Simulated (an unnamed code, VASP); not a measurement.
# AlCo in two plane-wave programs

Aim: how closely do two programs agree when they are given the same cell, functional and k mesh? The structure shown is the end of the unnamed-code relaxation below.

Method: plane waves, with VASP 6.6.1 beside it; LDA, in the unnamed code.

## Step 1: The structure

Symmetry: R-3m, No. 166, trigonal system. Conventional cell: a = 3.792 Å, b = 3.792 Å, c = 4.958 Å, α = 90.00°, β = 90.00°, γ = 120.00°. Nearest to Al lie 8 Co at 2.34 to 2.48 Å. Nearest to Co lie 8 Al at 2.34 to 2.48 Å. Farther neighbours are not listed.

## Step 2: unnamed code: relaxation, LDA

The unnamed code runs on its PAW soft_1 files.

This run makes the geometry at which the two programs are then compared.

input.yaml reads:

```yaml
crystal:
  lattice:
    - [2.7350129464, 0.0534121206, 0.0534121206]
    - [0.0534121206, 2.7350129464, 0.0534121206]
    - [0.0534121206, 0.0534121206, 2.7350129464]
  atoms:
    - { symbol: Al, position: [0.0, 0.0, 0.0] }
    - { symbol: Co, position: [0.5, 0.5, 0.5] }
  conventional_axes: [[1, -1, 0], [0, 1, -1], [1, 1, 1]]
kpoints:
  mp_grid: { grid: [16, 16, 16] }
hamiltonian:
  xc: lda
  pseudopotentials: { kind: paw, paw: { folder: soft_1 }, xc_functional: pbe }
scf:
  occupations: { method: methfessel_paxton, width: 0.2 }
output:
  forces: true
  stress: true
  eigenvalues: true
relax:
  adjacent_minimum: "off"
  f_tol: 0.001
  max_steps: 60
  cell: { stress_tol: 0.01, fix: [a, b, gamma] }
```

Started as:

```
$ dft run input.yaml --threads 4 --pin off --max-ram 10240MiB --backend cpu --events-out ev --progress --plain --runs-dir out
```

Numbers of over 12 decimals in the logs are rounded to 6 here.

The log of the run:

```text
Engine: dft, x86_64-unknown-linux-gnu
Pseudopotentials: kind: paw
Pseudopotential: Al, paw, valence charge 3, recommended cutoff 420 eV (normal), soft_1/Al.paw
Pseudopotential: Co, paw, valence charge 17, recommended cutoff 420 eV (normal), soft_1/Co.paw
Functional definition: SPW92
  exchange = slater_x
  correlation = pw_c
Crystal: 2 atoms, lattice volume = 20.436 Å³
Basis set: ecut = 420 eV, 407 PW (Γ)
Bands: 14, of which v1, the nominal top of the filled ones, is band 10 counted from 1 (9 counted from 0)
Symmetry: 12 space group operations
Space group: R-3m (ITA 166), of the structure as read, at distance tolerance 2.7e-5 Å
k-points: 417 of 4096
Non-local potential: Al, projectors of the file, l = 0: 2, l = 1: 2, l = 2: 1
Non-local potential: Co, projectors of the file, l = 0: 3, l = 1: 2, l = 2: 3, l = 3: 1
PAW form: soft (Blöchl's): semilocal exchange-correlation on the pseudo side does not see the compensation charge
PAW frozen core: Al, regenerated for the run's functional, and the local potential with it (the file was generated under x = pbe(κ = 0.804, μ = 0.219515), c = pbe(β = 0.066725))
PAW frozen core: Co, regenerated for the run's functional, and the local potential with it (the file was generated under x = pbe(κ = 0.804, μ = 0.219515), c = pbe(β = 0.066725))
PAW one-centre angular grid: Al, 110 points (default); XC on 64 Gauss nodes
PAW one-centre angular grid: Co, 590 points (default); XC on 64 Gauss nodes
Initial density: superposition of atomic densities (chi_scale 0.1, normalization cell, long waves kept (reshape's long-wave potential 0.00 eV rms))
Initial wavefunctions: pseudopotential atomic-orbital guess
Functional: x = slater, c = lda
SCF iter   1: F=—  HF=-5577.118065 eV  |F-HF|=—  |Δ(HF+E_count)|=         —  Δρ=6.18e-2  dr2=6.62e-1  ethr=3.10e-3  ⟨swp⟩=4.1  Hψ=26725  notcnv=0
preconditioner: auto → none  [metal: Δε(μ)=0.006 eV  Ē_g=9.393 eV  σ=0.200 eV  W_gap=0.03  n_scr=6 (ndim 8)  ℏωp=28.5 eV  f_vac=0.000  D(μ)=0.71/eV (n_scr^D=6)  sad-step TF]
SCF iter   2: F=—  HF=-5577.071853 eV  |F-HF|=—  |Δ(HF+E_count)|=   4.62e-2  S|Δr|=    0.00e0  Δρ=7.24e-2  dr2=9.31e-1  ethr=3.10e-3  ⟨swp⟩=1.1  Hψ=9224  notcnv=0
SCF iter   3: F=—  HF=-5576.895606 eV  |F-HF|=—  |Δ(HF+E_count)|=   1.76e-1  S|Δr|=    0.00e0  Δρ=1.50e-2  dr2=3.57e-2  ethr=3.10e-3  ⟨swp⟩=2.1  Hψ=7610  notcnv=0
SCF iter   4: F=—  HF=-5576.888512 eV  |F-HF|=—  |Δ(HF+E_count)|=   7.09e-3  S|Δr|=    0.00e0  Δρ=8.47e-4  dr2=1.20e-4  ethr=1.78e-4  ⟨swp⟩=1.1  Hψ=8863  notcnv=0  defer=6
SCF iter   5: F=—  HF=-5576.888525 eV  |F-HF|=—  |Δ(HF+E_count)|=   1.33e-5  S|Δr|=    0.00e0  Δρ=1.65e-4  dr2=3.36e-6  ethr=5.99e-7  ⟨swp⟩=2.1  Hψ=7404  notcnv=0  defer=6
SCF iter   6: F=—  HF=-5576.888520 eV  |F-HF|=—  |Δ(HF+E_count)|=   5.48e-6  S|Δr|=    0.00e0  Δρ=1.17e-5  dr2=7.82e-9  ethr=5.00e-10  ⟨swp⟩=4.5  Hψ=30118  notcnv=0
SCF iter   7: F=-5576.888520 eV  HF=-5576.888520 eV  |F-HF|=1.30e-9  |Δ(HF+E_count)|=   5.41e-9  S|Δr|=    0.00e0  Δρ=2.50e-6  dr2=7.83e-10  ethr=3.91e-11  ⟨swp⟩=1.9  Hψ=19448  notcnv=0
SCF 1 converged in 7 iterations: F = -5576.888520 eV  dr2 = 7.83e-10
  greatest PAW one-centre occupation: 1.002 electrons in one spin orbital (limit 2), on the Co atom at site 1 (counted from 0), in its partial waves of l = 1
relax step   1: F+E_penalty+E_count = -5576.88851987 eV  Δ(F+E_penalty+E_count) = +0.000e0 eV  max|allowed force component| = 1.199e-28 eV/Å  Δτ_max = 0.0000 Å  P = +16.131 GPa  Ω = 20.436 Å³  fix = [a, b, gamma]  reactions: a +22.772, b +22.772 GPa  (7 SCF iters, dr2 threshold 1.00e-7 eV, accepted)
[...]
relax step   2: F+E_penalty+E_count = -5576.88938047 eV  Δ(F+E_penalty+E_count) = -8.606e-4 eV  max|allowed force component| = 5.154e-29 eV/Å  Δτ_max = 0.0000 Å  P = +15.359 GPa  Ω = 20.500 Å³  energy of the carried Pulay correction = -3.075e-5 eV  fix = [a, b, gamma]  reactions: a +22.253, b +22.253 GPa  (3 SCF iters, dr2 threshold 2.00e-7 eV, accepted)
[...]
relax step   3: F+E_penalty+E_count = -5576.88974060 eV  Δ(F+E_penalty+E_count) = -3.601e-4 eV  max|allowed force component| = 8.480e-30 eV/Å  Δτ_max = 0.0000 Å  P = +14.429 GPa  Ω = 20.580 Å³  energy of the carried Pulay correction = -6.839e-5 eV  fix = [a, b, gamma]  reactions: a +21.621, b +21.621 GPa  (3 SCF iters, dr2 threshold 2.00e-7 eV, accepted)
[...]
relax step   4: F+E_penalty+E_count = -5576.88973988 eV  Δ(F+E_penalty+E_count) = +7.146e-7 eV  max|allowed force component| = 2.498e-29 eV/Å  Δτ_max = 0.0000 Å  P = +14.400 GPa  Ω = 20.582 Å³  energy of the carried Pulay correction = -6.953e-5 eV  fix = [a, b, gamma]  reactions: a +21.600, b +21.600 GPa  (3 SCF iters, dr2 threshold 5.33e-9 eV, accepted)
[...]
relax step   5: F+E_penalty+E_count = -5576.88981364 eV  Δ(F+E_penalty+E_count) = -7.376e-5 eV  max|allowed force component| = 3.261e-29 eV/Å  Δτ_max = 0.0000 Å  P = +14.404 GPa  Ω = 20.582 Å³  fix = [a, b, gamma]  reactions: a +21.603, b +21.603 GPa  stress off target by 6.68e-3 GPa on what of the cell is left free  SCF on the basis re-selected at this cell (its energy is not comparable with the rows above)  (5 SCF iters)
basis re-selected at this cell: Δ(F+E_penalty+E_count) = -7.376e-5 eV, ΔP = +0.005 GPa vs the last step (what re-selecting the basis moved, of the pressure what is left beyond the Pulay correction that the steps carried, after the strain that the cell walked since its last selection, with what the two solves' SCF thresholds leave and, on support functions, any second-order correction that the steps lacked; it is no m [...]
SCF converged after 5 iterations
Stability not checked: this state was not tested for a lower state beside it, because cold or Methfessel-Paxton smearing, or corrected tetrahedra, fill the levels in a way that the test cannot read (fill_not_monotonic; see scf.lower_state_search)
Free energy (F): -5576.889814 eV
Harris-Foulkes:  -5576.889814 eV  (|F-HF|=0.00e0)
Internal energy: -5576.892002 eV  (E = F + TS)
E sigma→0 (E₀):  -5576.890361 eV
Entropy (-TS):   0.002189 eV (1.094 meV/atom)
Fermi energy:    16.273111 eV
Step filling:    the computed levels leave a gap of 0.0001 eV = 0.0 smearing widths at the electron count; against every level under it full and every level over it empty, smearing changes F+E_penalty+E_count by +0.374 meV and its σ→0 estimate by -0.173 meV
--- Per-component energies (eV) ---
  E_band       = -250.273662
  E_kinetic    = 327.412022
  E_local      = -3351.866496  (includes V_loc(G=0)·N_el)
  E_nonlocal   = 454.865683
  E_hartree    = 1521.650361
  E_xc         = -133.597682
  E_vxc        = -153.724262  (∫ρ·V_xc dr)
  E_paw        = -1959.657293  (= ΣΔE_a)
  E_vpaw       = -570.261251  (= ΣTr[D̂ρ^β])
  E_aug_tail   = -0.000047  (compensation charges beyond the density's cutoff)
  E_ewald      = -2436.172517
  E_core_change = 0.473968  (= ΣΔE_core)
  E_smearing   = 0.002189  (= −TS)
  E_closure    = -0.000000  (closes the sum)
  Σ components = -5576.889814   (vs F -5576.889814, Δ=0.00e0)
--- Forces (eV/Å), atoms counted from 1 ---
  atom   1  Al    -0.00000000    -0.00000000     0.00000000
  atom   2  Co    -0.00000000     0.00000000    -0.00000000
  max |Σ_I F_I| component: 6.94e-29 eV/Å
--- Stress (GPa, compression-positive) ---
       14.404234      -7.198776      -7.198776
       -7.198776      14.404234      -7.198776
       -7.198776      -7.198776      14.404234
  P = ⅓ Tr σ = 14.4042 GPa (144.042 kbar)
--- Band table (eV; the first three rows and the last of 417) ---
  k-point 0: bands = [... 6 lower, 12.6930, 15.2103, 15.2103, 15.4233, 22.7356, 22.7356, 23.0687, 25.5687]
  k-point 1: bands = [... 6 lower, 12.7170, 15.1621, 15.1967, 15.3975, 22.0242, 22.8478, 23.0846, 25.5497]
  k-point 2: bands = [... 6 lower, 12.7861, 15.0300, 15.1293, 15.3572, 20.6289, 23.1697, 23.3839, 25.4949]
  k-point 416: bands = [... 6 lower, 11.8435, 15.9858, 15.9858, 17.8205, 19.0320, 19.0320, 21.6056, 21.6980]
--- Relaxed structure (4 steps of the walk, 4 accepted, 1 SCFs on fresh bases) ---
  F+E_penalty+E_count = -5576.88981364 eV   max|allowed force component| = 3.261e-29 eV/Å   (the final SCF, on the basis selected at the relaxed cell)
  cell:  # Å, volume = 20.5824 Å³
    - [2.741820, 0.060219, 0.060219]
    - [0.060219, 2.741820, 0.060219]
    - [0.060219, 0.060219, 2.741820]
  atoms:
    - { symbol: Al, position: [0, 0, 0] }
    - { symbol: Co, position: [0.500000, 0.500000, 0.500000] }
```

Run time: 41 s. Hardware: 4 threads of AMD EPYC (Zen 3), shared host; peak memory 0.46 GiB.

## Step 3: VASP: single point, LDA, pair 1

The same cell, functional (in two slightly different forms), mesh and smearing now go to VASP, with its own data sets.

Lines of VASP's logs that name or quote its potential files are left out.

INCAR reads:

```
SYSTEM = AlCo
PREC = Accurate
ENCUT = 600
EDIFF = 1E-06
NELM = 120
ISMEAR = 1
SIGMA = 0.2
LREAL = .FALSE.
ALGO = Normal
GGA = CA
NBANDS = 12
LASPH = .TRUE.
LORBIT = 11
LWAVE = .FALSE.
LCHARG = .FALSE.
ISIF = 2
GGA_COMPAT = .FALSE.
KPAR = 2
```

POSCAR reads:

```
AlCo
1.0
    2.7418196303      0.0602188045      0.0602188045
    0.0602188045      2.7418196303      0.0602188045
    0.0602188045      0.0602188045      2.7418196303
Al Co
1 1
Direct
    0.0000000000      0.0000000000      0.0000000000
    0.5000000000      0.5000000000      0.5000000000
```

KPOINTS reads:

```
Automatic mesh
0
Gamma
16 16 16
0 0 0
```

Potentials, in the order of the species: Al and Co (LDA family, release 64).

Started as:

```
$ mpirun -np 2 vasp_std
```

The log of the run:

```text
[banner, memory and clock lines left out]
running    2 mpi-ranks, on    1 nodes
 distrk:  each k-point on    1 cores,    2 groups
 distr:  one band on    1 cores,    1 groups

 POSCAR found type information on POSCAR AlCo
 POSCAR found :  2 types and       2 ions
 LDA part: xc-table for (Slater(with rela. corr.)+CA(PZ))
 , standard interpolation
 POSCAR, INCAR and KPOINTS ok, starting setup
 FFT: planning ... GRIDC
 FFT: planning ... GRID_SOFT
 FFT: planning ... GRID
 WAVECAR not read
 entering main loop
       N       E                     dE             d eps       ncg     rms          rms(c)
DAV:   1     0.408369404878E+02    0.40837E+02   -0.59308E+03 10144   0.123E+03
DAV:   2    -0.133861579450E+02   -0.54223E+02   -0.50058E+02 10260   0.199E+02
DAV:   3    -0.152283785781E+02   -0.18422E+01   -0.18247E+01 11916   0.429E+01
DAV:   4    -0.152545538786E+02   -0.26175E-01   -0.26167E-01 11220   0.456E+00
DAV:   5    -0.152553183391E+02   -0.76446E-03   -0.76444E-03 12136   0.860E-01    0.133E+01
DAV:   6    -0.170186844519E+02   -0.17634E+01   -0.50840E+01 11224   0.103E+02    0.149E+01
DAV:   7    -0.136565028214E+02    0.33622E+01   -0.23627E+01 11304   0.656E+01    0.215E+00
DAV:   8    -0.136085405743E+02    0.47962E-01   -0.17931E-01 11076   0.363E+00    0.111E+00
DAV:   9    -0.135938956881E+02    0.14645E-01   -0.22897E-02 14116   0.197E+00    0.273E-01
DAV:  10    -0.135935160506E+02    0.37964E-03   -0.35127E-04 11544   0.173E-01    0.146E-01
DAV:  11    -0.135934986419E+02    0.17409E-04   -0.17499E-05 12244   0.355E-02    0.976E-03
DAV:  12    -0.135934979464E+02    0.69547E-06   -0.13430E-06  8264   0.140E-02
   1 F= -.13593498E+02 E0= -.13594211E+02  d E =0.213975E-02
```

OUTCAR, selected parts (step 3):

```text
ion  position               nearest neighbor table
   1  0.000  0.000  0.000-   2 2.34   2 2.34   2 2.34   2 2.34   2 2.34   2 2.34   2 2.48   2 2.48

  LATTYP: Found a trigonal (rhomboedric) cell.
 ALAT       =     2.7431419019
 COS(alpha) =     0.0443657353

 Subroutine GETGRP returns: Found 12 space group operations
 (whereof 12 operations were pure point group operations)

The static configuration has the point symmetry D_3d.

 Found    417 irreducible k-points:

   k-points           NKPTS =    417   k-points in BZ     NKDIM =    417   number of bands    NBANDS=     12

   dimension x,y,z NGX =    24 NGY =   24 NGZ =   24
   dimension x,y,z NGXF=    48 NGYF=   48 NGZF=   48

   ENCUT  =  600.0 eV  44.10 Ry    6.64 a.u.   5.48  5.48  5.48*2*pi/ulx,y,z

   NELECT =      12.0000    total number of electrons

 k-points in reciprocal lattice and weights: Automatic mesh
   0.00000000  0.00000000  0.00000000       0.000
   0.06250000  0.00000000  0.00000000       0.001
   0.12500000  0.00000000  0.00000000       0.001
   0.18750000 -0.00000000 -0.00000000       0.001
   0.25000000  0.00000000  0.00000000       0.001
   0.31250000 -0.00000000  0.00000000       0.001
   0.37500000 -0.00000000 -0.00000000       0.001
   0.43750000 -0.00000000  0.00000000       0.001
   0.50000000  0.00000000  0.00000000       0.001
[...]
-0.43750000  0.50000000  0.43750000       0.001
   0.50000000  0.50000000  0.50000000       0.000

 average (electrostatic) potential at core
       1 -65.7068       2 -76.2350

 E-fermi :  11.9719

 k-point     1 :       0.0000    0.0000    0.0000
  band No.  band energies     occupation
    ...
      2       8.4048      2.00000
      3       8.4048      2.00000
      4      10.9061      2.00000
      5      10.9061      2.00000
      6      11.1195      2.00000
      7      18.4520      0.00000
      8      18.4520      0.00000
      9      18.7846      0.00000
     10      21.3191      0.00000
     11      21.3191      0.00000
    ...

 k-point     2 :       0.0625    0.0000    0.0000
  band No.  band energies     occupation
    ...
      2       8.4022      2.00000
      3       8.4288      2.00000
      4      10.8582      2.00000
      5      10.8926      2.00000
      6      11.0938      2.00000
      7      17.7402      0.00000
      8      18.5643      0.00000
      9      18.8007      0.00000
     10      21.3005      0.00000
     11      22.0793      0.00000
    ...

 k-point     3 :       0.1250    0.0000    0.0000
  band No.  band energies     occupation
    ...
      2       8.3784      2.00000
      3       8.4976      2.00000
      4      10.7269      2.00000
      5      10.8258      2.00000
      6      11.0533      2.00000
      7      16.3426      0.00000
      8      18.8874      0.00000
      9      19.1011      0.00000
     10      21.2472      0.00000
     11      23.3493      0.00000
    ...

  Total        1.9114844      1.9114844      1.9114844     -0.9259046     -0.9259046     -0.9259046
  in kB      148.7936548    148.7936548    148.7936548    -72.0742087    -72.0742087    -72.0742087
  external PRESSURE =     148.7936548 kB  Pullay stress =       0.0000000 kB

  energy-cutoff  :      600.00
  volume of cell :       20.58
      direct lattice vectors                 reciprocal lattice vectors
     2.741819630  0.060218805  0.060218805     0.365065922 -0.007845657 -0.007845657
     0.060218805  2.741819630  0.060218805    -0.007845657  0.365065922 -0.007845657
     0.060218805  0.060218805  2.741819630    -0.007845657 -0.007845657  0.365065922

 POSITION                                       TOTAL-FORCE (eV/Angst)
 -----------------------------------------------------------------------------------
      0.00000      0.00000      0.00000         0.000000      0.000000      0.000000
      1.43113      1.43113      1.43113        -0.000000     -0.000000      0.000000
 -----------------------------------------------------------------------------------
    total drift:                                0.000000     -0.000000     -0.000000

  FREE ENERGIE OF THE ION-ELECTRON SYSTEM (eV)
  ---------------------------------------------------
  free  energy   TOTEN  =       -13.5934979464 eV

  energy  without entropy=      -13.5956376960  energy(sigma->0) =      -13.59421120

 total charge
# of ion       s       p       d       tot
------------------------------------------
    1        0.418   0.491   0.000   0.909
    2        0.485   0.608   7.632   8.725
--------------------------------------------------
tot          0.904   1.099   7.632   9.634

[... 3 further parts left out ...]
```

This run has no spin polarisation, so a moment on Co, if there is one, isn't seen.

## Step 4: Comparison

Known differences besides the potentials themselves: the two LDA forms differ slightly; the data sets hold 20 valence electrons in the unnamed code (on its PAW soft_1 files) and 12 in VASP; the cutoff is 420 eV in the unnamed code and 600 eV in VASP; VASP's log shows a relativistic correction to its local exchange, the unnamed code's none; the unnamed code's pressure holds a Pulay correction, VASP's none. Total energies have different zeros and are not compared.

The two programs side by side:

```
      quantity  unnamed  VASP  difference
pressure (GPa)   14.40  14.88       -0.48
```

## Step 5: unnamed code: relaxation, LDA

This run makes the geometry at which the two programs are then compared. The cell compared in this pair holds 20.86 Å³, against 20.58 Å³ for the pair before.

The structure compared here is the end of the unnamed-code relaxation.

Changes to input.yaml since step 2:

```diff
@@ -2,5 +2,5 @@
   lattice:
-    - [2.7350129464, 0.0534121206, 0.0534121206]
-    - [0.0534121206, 2.7350129464, 0.0534121206]
-    - [0.0534121206, 0.0534121206, 2.7350129464]
+    - [2.7476419881, 0.0381078204, 0.0381078204]
+    - [0.0381078204, 2.7476419881, 0.0381078204]
+    - [0.0381078204, 0.0381078204, 2.7476419881]
   atoms:
```

Started as:

```
$ dft run input.yaml --threads 4 --pin off --max-ram 10240MiB --backend cpu --events-out ev --progress --plain --runs-dir out
```

The log of the run:

```text
[...]
Crystal: 2 atoms, lattice volume = 20.732 Å³
Basis set: ecut = 420 eV, 419 PW (Γ)
Bands: 14, of which v1, the nominal top of the filled ones, is band 10 counted from 1 (9 counted from 0)
Symmetry: 12 space group operations
[...]
k-points: 417 of 4096
[...]
k-point 416: bands = [... 6 lower, 11.6333, 15.7394, 15.7394, 17.8062, 18.6646, 18.6646, 21.1326, 21.5519]
--- Relaxed structure (4 steps of the walk, 4 accepted, 1 SCFs on fresh bases) ---
[...]
cell:  # Å, volume = 20.8636 Å³
    - [2.753635, 0.044101, 0.044101]
    - [0.044101, 2.753635, 0.044101]
    - [0.044101, 0.044101, 2.753635]
  atoms:
    - { symbol: Al, position: [0, 0, 0] }
    - { symbol: Co, position: [0.500000, 0.500000, 0.500000] }
[key lines of the parts left out:]
SCF converged after 5 iterations
Free energy (F): -5576.939747 eV
Fermi energy:    16.018216 eV
P = ⅓ Tr σ = 10.4758 GPa (104.758 kbar)
```

Elapsed: 27 s, on 4 threads of AMD EPYC (Zen 3), shared host; peak memory 0.45 GiB.

## Step 6: VASP: single point, LDA, pair 2

The same cell, functional (in two slightly different forms), mesh and smearing now go to VASP, with its own data sets.

INCAR is that of step 3.

POSCAR reads:

```
AlCo
1.0
    2.7536351743      0.0441010066      0.0441010066
    0.0441010066      2.7536351743      0.0441010066
    0.0441010066      0.0441010066      2.7536351743
Al Co
1 1
Direct
    0.0000000000      0.0000000000      0.0000000000
    0.5000000000      0.5000000000      0.5000000000
```

KPOINTS is that of step 3.

Started as:

```
$ mpirun -np 2 vasp_std
```

The log of the run:

```text
[... set-up lines as in an earlier step ...]
 entering main loop
       N       E                     dE             d eps       ncg     rms          rms(c)
DAV:   1     0.403469234864E+02    0.40347E+02   -0.60197E+03 10168   0.123E+03
DAV:   2    -0.134865198990E+02   -0.53833E+02   -0.49622E+02 10256   0.197E+02
DAV:   3    -0.152863422700E+02   -0.17998E+01   -0.17829E+01 11884   0.425E+01
DAV:   4    -0.153121346774E+02   -0.25792E-01   -0.25783E-01 11256   0.457E+00
[...]
DAV:  10    -0.136443570530E+02    0.41725E-03   -0.34411E-04 11488   0.161E-01    0.143E-01
DAV:  11    -0.136443398202E+02    0.17233E-04   -0.15928E-05 12396   0.327E-02    0.102E-02
DAV:  12    -0.136443391322E+02    0.68803E-06   -0.12878E-06  7748   0.134E-02
   1 F= -.13644339E+02 E0= -.13645047E+02  d E =0.212224E-02
```

(Continued in part 2 of 2.)

[Lines on the potential files, build, host, timing and source positions are cut from VASP's logs without a mark.]

[Logs are printed without paths, hosts, clocks, repeated set-up lines and the standing remarks that a program may print on its own settings, such as how far it seeks lower states.]

[Hosts, paths, dates, database ids (printed as entryN), source tags and the programs' standing remarks are cut or masked in the printed files.]

[VASP runs that did not converge can be left out without a line of their own.]
